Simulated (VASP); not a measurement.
# LiVO2 (P4/mmm) in VASP: further runs

Runs on LiVO2. Level: PBEsol+D4. Tasks: single point.

All numbers are computed with VASP 6.6.1; they aren't measurements. Logs are shortened: lines on timing, memory, paths and dates and some standing lists are left out, and cuts for length are marked.

## (1) The cell of the first run

The structure is tetragonal, space group P4/mmm (No. 123). Conventional cell: a = 3.030 Å, b = 3.030 Å, c = 3.918 Å, α = 90.00°, β = 90.00°, γ = 90.00°. Within 2.6 Å of Li (site symmetry 4/mmm) lie 6 O at 1.96 to 2.14 Å. Within 2.6 Å of V (site symmetry 4/mmm) lie 6 O at 1.96 to 2.14 Å. Within 2.6 Å of O (site symmetry 4/mmm) lie 2 Li at 1.96 Å and 4 V at 2.14 Å. Within 2.6 Å of O (site symmetry 4/mmm) lie 2 V at 1.96 Å and 4 Li at 2.14 Å.

## (2) Single point, PBEsol+D4, collinear spin, zero start

INCAR

```
SYSTEM = LiVO2
PREC = Accurate
ENCUT = 520
EDIFF = 1E-6
ISMEAR = 1
SIGMA = 0.3
LREAL = .False.
LASPH = .True.
NELM = 150
ALGO = Normal
ISIF = 2
LWAVE = .False.
LCHARG = .False.
ISPIN = 2
MAGMOM = 0 0 0 0
LORBIT = 11
NUPDOWN = 0.0
LMAXMIX = 4
GGA = PS
IVDW = 13
NBANDS = 26
```

KPOINTS

```
Automatic mesh
0
Gamma
  8 8 6
  0.5 0.5 0.5
```

POSCAR

```
LiVO2
1.0
    3.0295300000      0.0000000000      0.0000000000
    0.0000000000      3.0295300000      0.0000000000
    0.0000000000      0.0000000000      3.9180000000
Li V O
1 1 2
Direct
    0.0000000000      0.0000000000      0.0000000000
    0.5000000000      0.5000000000      0.5000000000
    0.0000000000      0.0000000000      0.5000000000
    0.5000000000      0.5000000000      0.0000000000
```

Potentials or basis: VASP PAW PBE potentials, release 64 (Li_sv, V_sv, O).

The run is started by

```bash
cat potpaw_PBE.64/Li_sv/POTCAR potpaw_PBE.64/V_sv/POTCAR potpaw_PBE.64/O/POTCAR > POTCAR
mpirun -np 1 vasp_std > vasp.out
```

OUTCAR:

```text
SYSTEM = LiVO2
   PREC = Accurate
   ENCUT = 520
   EDIFF = 1E-6
   ISMEAR = 1
   LREAL = .False.
   LASPH = .True.
   NELM = 150
   ISIF = 2
   ISPIN = 2
   LORBIT = 11
   NUPDOWN = 0.0
   GGA = PS
   IVDW = 13

 ion  position               nearest neighbor table
   1  0.000  0.000  0.000-   3 1.96   3 1.96   4 2.14   4 2.14   4 2.14   4 2.14
   2  0.500  0.500  0.500-   4 1.96   4 1.96   3 2.14   3 2.14   3 2.14   3 2.14
   3  0.000  0.000  0.500-   1 1.96   1 1.96   2 2.14   2 2.14   2 2.14   2 2.14
   4  0.500  0.500  0.000-   2 1.96   2 1.96   1 2.14   1 2.14   1 2.14   1 2.14

  LATTYP: Found a simple tetragonal cell.
 ALAT       =     3.0295300000
 C/A-ratio  =     1.2932699132

  Lattice vectors:

 A1 = (   3.0295300000,   0.0000000000,   0.0000000000)
 A2 = (   0.0000000000,   3.0295300000,   0.0000000000)
 A3 = (   0.0000000000,   0.0000000000,   3.9180000000)

Analysis of symmetry for initial positions (statically):
=====================================================================
 Subroutine PRICEL returns:
 Original cell was already a primitive cell.

 Routine SETGRP: Setting up the symmetry group for a
 simple tetragonal supercell.

 Subroutine GETGRP returns: Found 16 space group operations
 (whereof 16 operations were pure point group operations)
 out of a pool of 16 trial point group operations.

The static configuration has the point symmetry D_4h.

Analysis of symmetry for dynamics (positions and initial velocities):
=====================================================================
 Subroutine PRICEL returns:
 Original cell was already a primitive cell.

 Routine SETGRP: Setting up the symmetry group for a
 simple tetragonal supercell.

 Subroutine GETGRP returns: Found 16 space group operations
 (whereof 16 operations were pure point group operations)
 out of a pool of 16 trial point group operations.

The dynamic configuration has the point symmetry D_4h.

Analysis of structural, dynamic, and magnetic symmetry:
=====================================================================
 Subroutine PRICEL returns:
 Original cell was already a primitive cell.

 Routine SETGRP: Setting up the symmetry group for a
 simple tetragonal supercell.

 Subroutine GETGRP returns: Found 16 space group operations
 (whereof 16 operations were pure point group operations)
 out of a pool of 16 trial point group operations.

The overall configuration has the point symmetry D_4h.

 Subroutine INISYM returns: Found 16 space group operations
 (whereof 16 operations are pure point group operations),
 and found     1 'primitive' translations

----------------------------------------------------------------------------------------

                                     Primitive cell

  volume of cell :      35.9596

  direct lattice vectors                    reciprocal lattice vectors
     3.029530000  0.000000000  0.000000000     0.330084204  0.000000000  0.000000000
     0.000000000  3.029530000  0.000000000     0.000000000  0.330084204  0.000000000
     0.000000000  0.000000000  3.918000000     0.000000000  0.000000000  0.255232261

  length of vectors
     3.029530000  3.029530000  3.918000000     0.330084204  0.330084204  0.255232261

  position of ions in fractional coordinates (direct lattice)
     0.000000000  0.000000000  0.000000000
     0.500000000  0.500000000  0.500000000
     0.000000000  0.000000000  0.500000000
     0.500000000  0.500000000  0.000000000

  ion indices of the primitive-cell ions
   primitive index   ion index
                 1           1
                 2           2
                 3           3
                 4           4

----------------------------------------------------------------------------------------

 KPOINTS: Automatic mesh

Automatic generation of k-mesh.
 Grid dimensions read from file:
 generate k-points for:    8    8    6

 Generating k-lattice:

  Cartesian coordinates                     Fractional coordinates (reciprocal lattice)
     0.041260526  0.000000000  0.000000000     0.125000000  0.000000000  0.000000000
     0.000000000  0.041260526  0.000000000     0.000000000  0.125000000  0.000000000
     0.000000000  0.000000000  0.042538710     0.000000000  0.000000000  0.166666667

  Length of vectors
     0.041260526  0.041260526  0.042538710

  Shift w.r.t. Gamma in fractional coordinates (k-lattice)
     0.500000000  0.500000000  0.500000000

 Subroutine IBZKPT returns following result:
 ===========================================

 Found     30 irreducible k-points:

 Following reciprocal coordinates:
            Coordinates               Weight
  0.062500  0.062500  0.083333      8.000000
  0.187500  0.062500  0.083333     16.000000
  0.312500  0.062500  0.083333     16.000000
  0.437500  0.062500  0.083333     16.000000
  0.187500  0.187500  0.083333      8.000000
  0.312500  0.187500  0.083333     16.000000
[... 16 lines left out ...]
  0.312500  0.062500  0.416667     16.000000
  0.437500  0.062500  0.416667     16.000000
 [... further k-points ...]
   k-points           NKPTS =     30   k-points in BZ     NKDIM =     30   number of bands    NBANDS=     26
   number of dos      NEDOS =    301   number of ions     NIONS =      4
   total plane-waves  NPLWV =  17280
   dimension x,y,z NGX =    24 NGY =   24 NGZ =   30
   dimension x,y,z NGXF=    48 NGYF=   48 NGZF=   60
   ions per type =               1   1   2
   NGX,Y,Z   is equivalent  to a cutoff of  13.17, 13.17, 12.73 a.u.
   NGXF,Y,Z  is equivalent  to a cutoff of  26.34, 26.34, 25.46 a.u.
 SYSTEM =  LiVO2
   PREC   = accura    normal or accurate (medium, high low for compatibility)
   ISTART =      0    job   : 0-new  1-cont  2-samecut
   ICHARG =      2    charge: 1-file 2-atom 10-const
   ISPIN  =      2    spin polarized calculation?
   LNONCOLLINEAR =      F non collinear calculations
   LSORBIT =      F    spin-orbit coupling
   LASPH  =      T    aspherical Exc in radial PAW
   ENCUT  =  520.0 eV  38.22 Ry    6.18 a.u.   5.63  5.63  7.28*2*pi/ulx,y,z
   NELM   =    150;   NELMIN=  2; NELMDL= -5     # of ELM steps
   EDIFF  = 0.1E-05   stopping-criterion for ELM
   LREAL  =      F    real-space projection
   EDIFFG = 0.1E-04   stopping-criterion for IOM
   NSW    =      0    number of steps for IOM
   IBRION =     -1    ionic relax: 0-MD 1-quasi-New 2-CG
   NFREE  =      0    steps in history (QN), initial steepest desc. (CG)
   ISIF   =      2    stress and relaxation
   ISYM   =      2    0-nonsym 1-usesym 2-fastsym
   POTIM  = 0.5000    time-step for ionic-motion
   TEBEG  =    0.0;   TEEND  =   0.0 temperature during run
   PSTRESS=    0.0 pullay stress
   NELECT =      28.0000    total number of electrons
   NUPDOWN=       0.0000    fix difference up-down
   EMIN   =  10.00;   EMAX   =-10.00  energy-range for DOS
   EFERMI =   0.00;   METHOD = LEGACY
   ISMEAR =     1;   SIGMA  =   0.30  broadening in eV -4-tet -1-fermi 0-gaus
   EFERMI_NEDOS =   21; number of points for ismear=-14 and -15
   IALGO  =     38    algorithm
   IMIX   =      4    mixing-type and parameters
     AMIX     =   0.40;   BMIX     =  1.00
     AMIX_MAG =   1.60;   BMIX_MAG =  1.00
  volume/ion in A,a.u.               =       8.99        60.67
  Fermi-wavevector in a.u.,A,eV,Ry     =   1.506107  2.846130 30.862893  2.268359
  Thomas-Fermi vector in A             =   2.616868
   LORBIT       =     11    0 simple, 1 ext, 2 COOP (PROOUT), +10 PAW based schemes
   GGA     = PS    functional components
   LHFCALC =     F    Hartree Fock is set to
   AEXX    =    0.0000 exact exchange contribution
   IVDW    =    13    specifies the selected vdW correction
   LEPSILON=     F    determine dielectric tensor
   LRPA    =     F    only Hartree local field effects (RPA)
 spin polarized calculation
 Methfessel and Paxton  Order N= 1 SIGMA  =   0.30
  energy-cutoff  :      520.00
  volume of cell :       35.96
 maximum number of plane-waves:       978
 NGX is ok and might be reduce to    24
   NGX = 11   NGY = 11   NGZ = 15

 number of electron      28.0000002 magnetization       0.0000000

 number of electron      28.0000001 magnetization      -0.0000000

 Free energy of the ion-electron system (eV)
  ---------------------------------------------------
  ext. energy  EPLUGINS =         0.00000000
  ---------------------------------------------------
  free energy    TOTEN  =       -30.56140970 eV

  energy without entropy =      -30.55618156  energy(sigma->0) =      -30.55966699

 E-fermi :   7.1346     XC(G=0): -11.8821

 val. band max:        7.1110783657   @ k =   0.3125   0.3125   0.2500
 cond. band min:       7.2041334522   @ k =   0.1875   0.0625   0.0833
 fundamental gap:      0.0930550865
 Fermi energy:         7.1346053179

 spin component 1

 k-point     1 :       0.0625    0.0625    0.0833
  band No.  band energies     occupation
      1     -58.1978      1.00000
      2     -37.4673      1.00000
      3     -32.1803      1.00000
      4     -32.0641      1.00000
      5     -32.0626      1.00000
      6     -13.0992      1.00000
[... 685 lines left out ...]
     25      22.7334      0.00000
     26      24.3796      0.00000

 [... further k-points ...]

 spin component 2

 k-point     1 :       0.0625    0.0625    0.0833
  band No.  band energies     occupation
      1     -58.1978      1.00000
      2     -37.4672      1.00000
      3     -32.1803      1.00000
      4     -32.0641      1.00000
      5     -32.0626      1.00000
      6     -13.0992      1.00000
[... 685 lines left out ...]
     25      22.7334      0.00000
     26      24.3796      0.00000

 [... further k-points ...]

------------------------ aborting loop because EDIFF is reached ----------------------------------------

  DFT-D4 for vdW energy calculation

  Edisp (eV):   -0.39474

  FORCE on cell =-STRESS in cart. coord.  units (eV):
  Direction    XX          YY          ZZ          XY          YZ          ZX
  --------------------------------------------------------------------------------------
  -------------------------------------------------------------------------------------
  Total      -5.03183    -5.03183    -4.59073     0.00000     0.00000    -0.00000
  in kB    -224.19268  -224.19268  -204.53938     0.00000     0.00000    -0.00000
  external pressure =     -217.64 kB  Pullay stress =        0.00 kB

 VOLUME and BASIS-vectors are now :
 -----------------------------------------------------------------------------
  energy-cutoff  :      520.00
  volume of cell :       35.96
      direct lattice vectors                 reciprocal lattice vectors
     3.029530000  0.000000000  0.000000000     0.330084204  0.000000000  0.000000000
     0.000000000  3.029530000  0.000000000     0.000000000  0.330084204  0.000000000
     0.000000000  0.000000000  3.918000000     0.000000000  0.000000000  0.255232261

 POSITION                                       TOTAL-FORCE (eV/Angst)
 -----------------------------------------------------------------------------------
      0.00000      0.00000      0.00000         0.000000      0.000000      0.000000
      1.51476      1.51476      1.95900         0.000000      0.000000      0.000000
      0.00000      0.00000      1.95900         0.000000      0.000000      0.000000
      1.51476      1.51476      0.00000         0.000000      0.000000      0.000000
 -----------------------------------------------------------------------------------
    total drift:                                0.000000     -0.000000     -0.000000

  FREE ENERGIE OF THE ION-ELECTRON SYSTEM (eV)
  ---------------------------------------------------
  free  energy   TOTEN  =       -30.9561490877 eV

  energy  without entropy=      -30.9509209498  energy(sigma->0) =      -30.95440638

 total charge

# of ion       s       p       d       tot
------------------------------------------
    1        2.023   0.070   0.000   2.093
    2        2.207   6.209   2.962  11.378
    3        1.543   3.450   0.000   4.992
    4        1.553   3.441   0.000   4.994
--------------------------------------------------
tot          7.325  13.171   2.962  23.457

 magnetization (x)

# of ion       s       p       d       tot
------------------------------------------
    1       -0.000  -0.000   0.000  -0.000
    2       -0.000  -0.000  -0.000  -0.000
    3        0.000  -0.000   0.000   0.000
    4       -0.000  -0.000   0.000  -0.000
--------------------------------------------------
tot          0.000  -0.000  -0.000  -0.000
```

It took 50 s on 1 thread of Oxide Virtual Turin-like, shared host; peak memory 0.15 GiB.

What came out:

```yaml
Free_energy: -30.9561 eV
Net_moment: 0.00 μB per cell
Valence_electrons_inside_the_program's_atomic_spheres: Li 2.09; V 11.38; O 4.99
Dispersion_energy_per_atom: -0.099 eV
```

Caveat: the cutoff is under 1.25 times the usual one of these potentials, so pressure, stress and relaxed cells hold a basis-set (Pulay) error; so wide a smearing shifts energies and pressures; the PAW data sets were made with another functional, which shifts forces and pressure a little; the total moment is fixed, so each spin has its own Fermi level.

## (3) Single point, PBEsol+D4, collinear spin, ferromagnetic start

INCAR, as its differences from that of step 2:

```diff
@@ -14,5 +14,5 @@
 ISPIN = 2
-MAGMOM = 0 0 0 0
+MAGMOM = 0 0.34 0.01 -0.01
 LORBIT = 11
-NUPDOWN = 0.0
+NUPDOWN = 0.4
 LMAXMIX = 4
```

KPOINTS is that of step 2.

POSCAR is that of step 2.

Potentials or basis: VASP PAW PBE potentials, release 64 (Li_sv, V_sv, O).

The run is started by

```bash
cat potpaw_PBE.64/Li_sv/POTCAR potpaw_PBE.64/V_sv/POTCAR potpaw_PBE.64/O/POTCAR > POTCAR
mpirun -np 1 vasp_std > vasp.out
```

Run time: 67 s. Hardware: 1 thread of Oxide Virtual Turin-like, shared host; peak memory 0.15 GiB.

Results (log left out):

```
Free energy                                           : -30.9708 eV
Net moment                                            : 0.40 μB per cell
Site moments                                          : Li -0.00; V +0.38; O +0.01, -0.01 μB
Valence electrons inside the program's atomic spheres : Li 2.09; V 11.38; O 4.99, 5.00
Dispersion energy per atom                            : -0.099 eV
```

Caveat: the cutoff is under 1.25 times the usual one of these potentials, so pressure, stress and relaxed cells hold a basis-set (Pulay) error; so wide a smearing shifts energies and pressures; the PAW data sets were made with another functional, which shifts forces and pressure a little; the total moment is fixed, so each spin has its own Fermi level and the state may be an excited one.

## (4) Single point, PBEsol+D4, collinear spin, ferromagnetic start

INCAR

```
PREC     = Accurate       # precision mode
ENCUT    = 520            # plane-wave cutoff, eV
EDIFF    = 1E-6           # SCF threshold, eV
ISMEAR   = 1              # smearing method
SIGMA    = 0.3            # smearing width, eV
LREAL    = False          # projectors in reciprocal space
LASPH    = True           # aspherical terms in the spheres
NELM     = 150            # most SCF steps
ALGO     = Normal         # electronic algorithm
ISIF     = 2              # what is computed and relaxed
LWAVE    = False          # write WAVECAR
LCHARG   = True           # write CHGCAR
ISPIN    = 2              # spin polarisation
MAGMOM   = 0 0.76 0.02 -0.02 # initial moments
LORBIT   = 11             # projections on sites
NUPDOWN  = 0.9            # fixed moment
LMAXMIX  = 4              # l up to which the mixer works
GGA      = PS             # functional
IVDW     = 13             # dispersion correction
LELF     = True           # ELF
LVHAR    = True         
NBANDS   = 26             # bands
```

KPOINTS is that of step 3.

POSCAR is that of step 3.

The run is started by

```bash
cat potpaw_PBE.64/Li_sv/POTCAR potpaw_PBE.64/V_sv/POTCAR potpaw_PBE.64/O/POTCAR > POTCAR
mpirun -np 1 vasp_std > vasp.out
```

Run time: 71 s. Hardware: 1 thread of Oxide Virtual Turin-like, shared host; peak memory 0.15 GiB.

The run converged. Its results:

```
Free energy                                           : -31.0177 eV
Net moment                                            : 0.90 μB per cell
Site moments                                          : Li -0.00; V +0.85; O +0.01, -0.02 μB
Valence electrons inside the program's atomic spheres : Li 2.09; V 11.38; O 5.00
Dispersion energy per atom                            : -0.099 eV
```

Caveat: the cutoff is under 1.25 times the usual one of these potentials, so pressure, stress and relaxed cells hold a basis-set (Pulay) error; so wide a smearing shifts energies and pressures; the PAW data sets were made with another functional, which shifts forces and pressure a little; the total moment is fixed, so each spin has its own Fermi level and the state may be an excited one.

## (5) Summary

```tsv
spin	fixed moment (μB)	moment (μB)
collinear, zero start	0.0	0.00
collinear, ferromagnetic start	0.4	0.40
collinear, ferromagnetic start	0.9	0.90
```

Alike in all rows: task single point; level PBEsol+D4; potentials or basis VASP PAW PBE potentials, release 64 (Li_sv, V_sv, O); cell as given; k mesh 8 × 8 × 6, shifted; cutoff (eV) 520; smearing methfessel-paxton 0.3 eV.

Caveats: the cutoff is under 1.25 times the usual one of these potentials, so pressure, stress and relaxed cells hold a basis-set (Pulay) error; so wide a smearing shifts energies and pressures; the PAW data sets were made with another functional, which shifts forces and pressure a little; the total moment is fixed, so each spin has its own Fermi level and the state may be an excited one (at least some runs); the total moment is fixed, so each spin has its own Fermi level (at least some runs).

Total energies depend on the potentials used, so only differences within one code and one set of settings carry meaning.
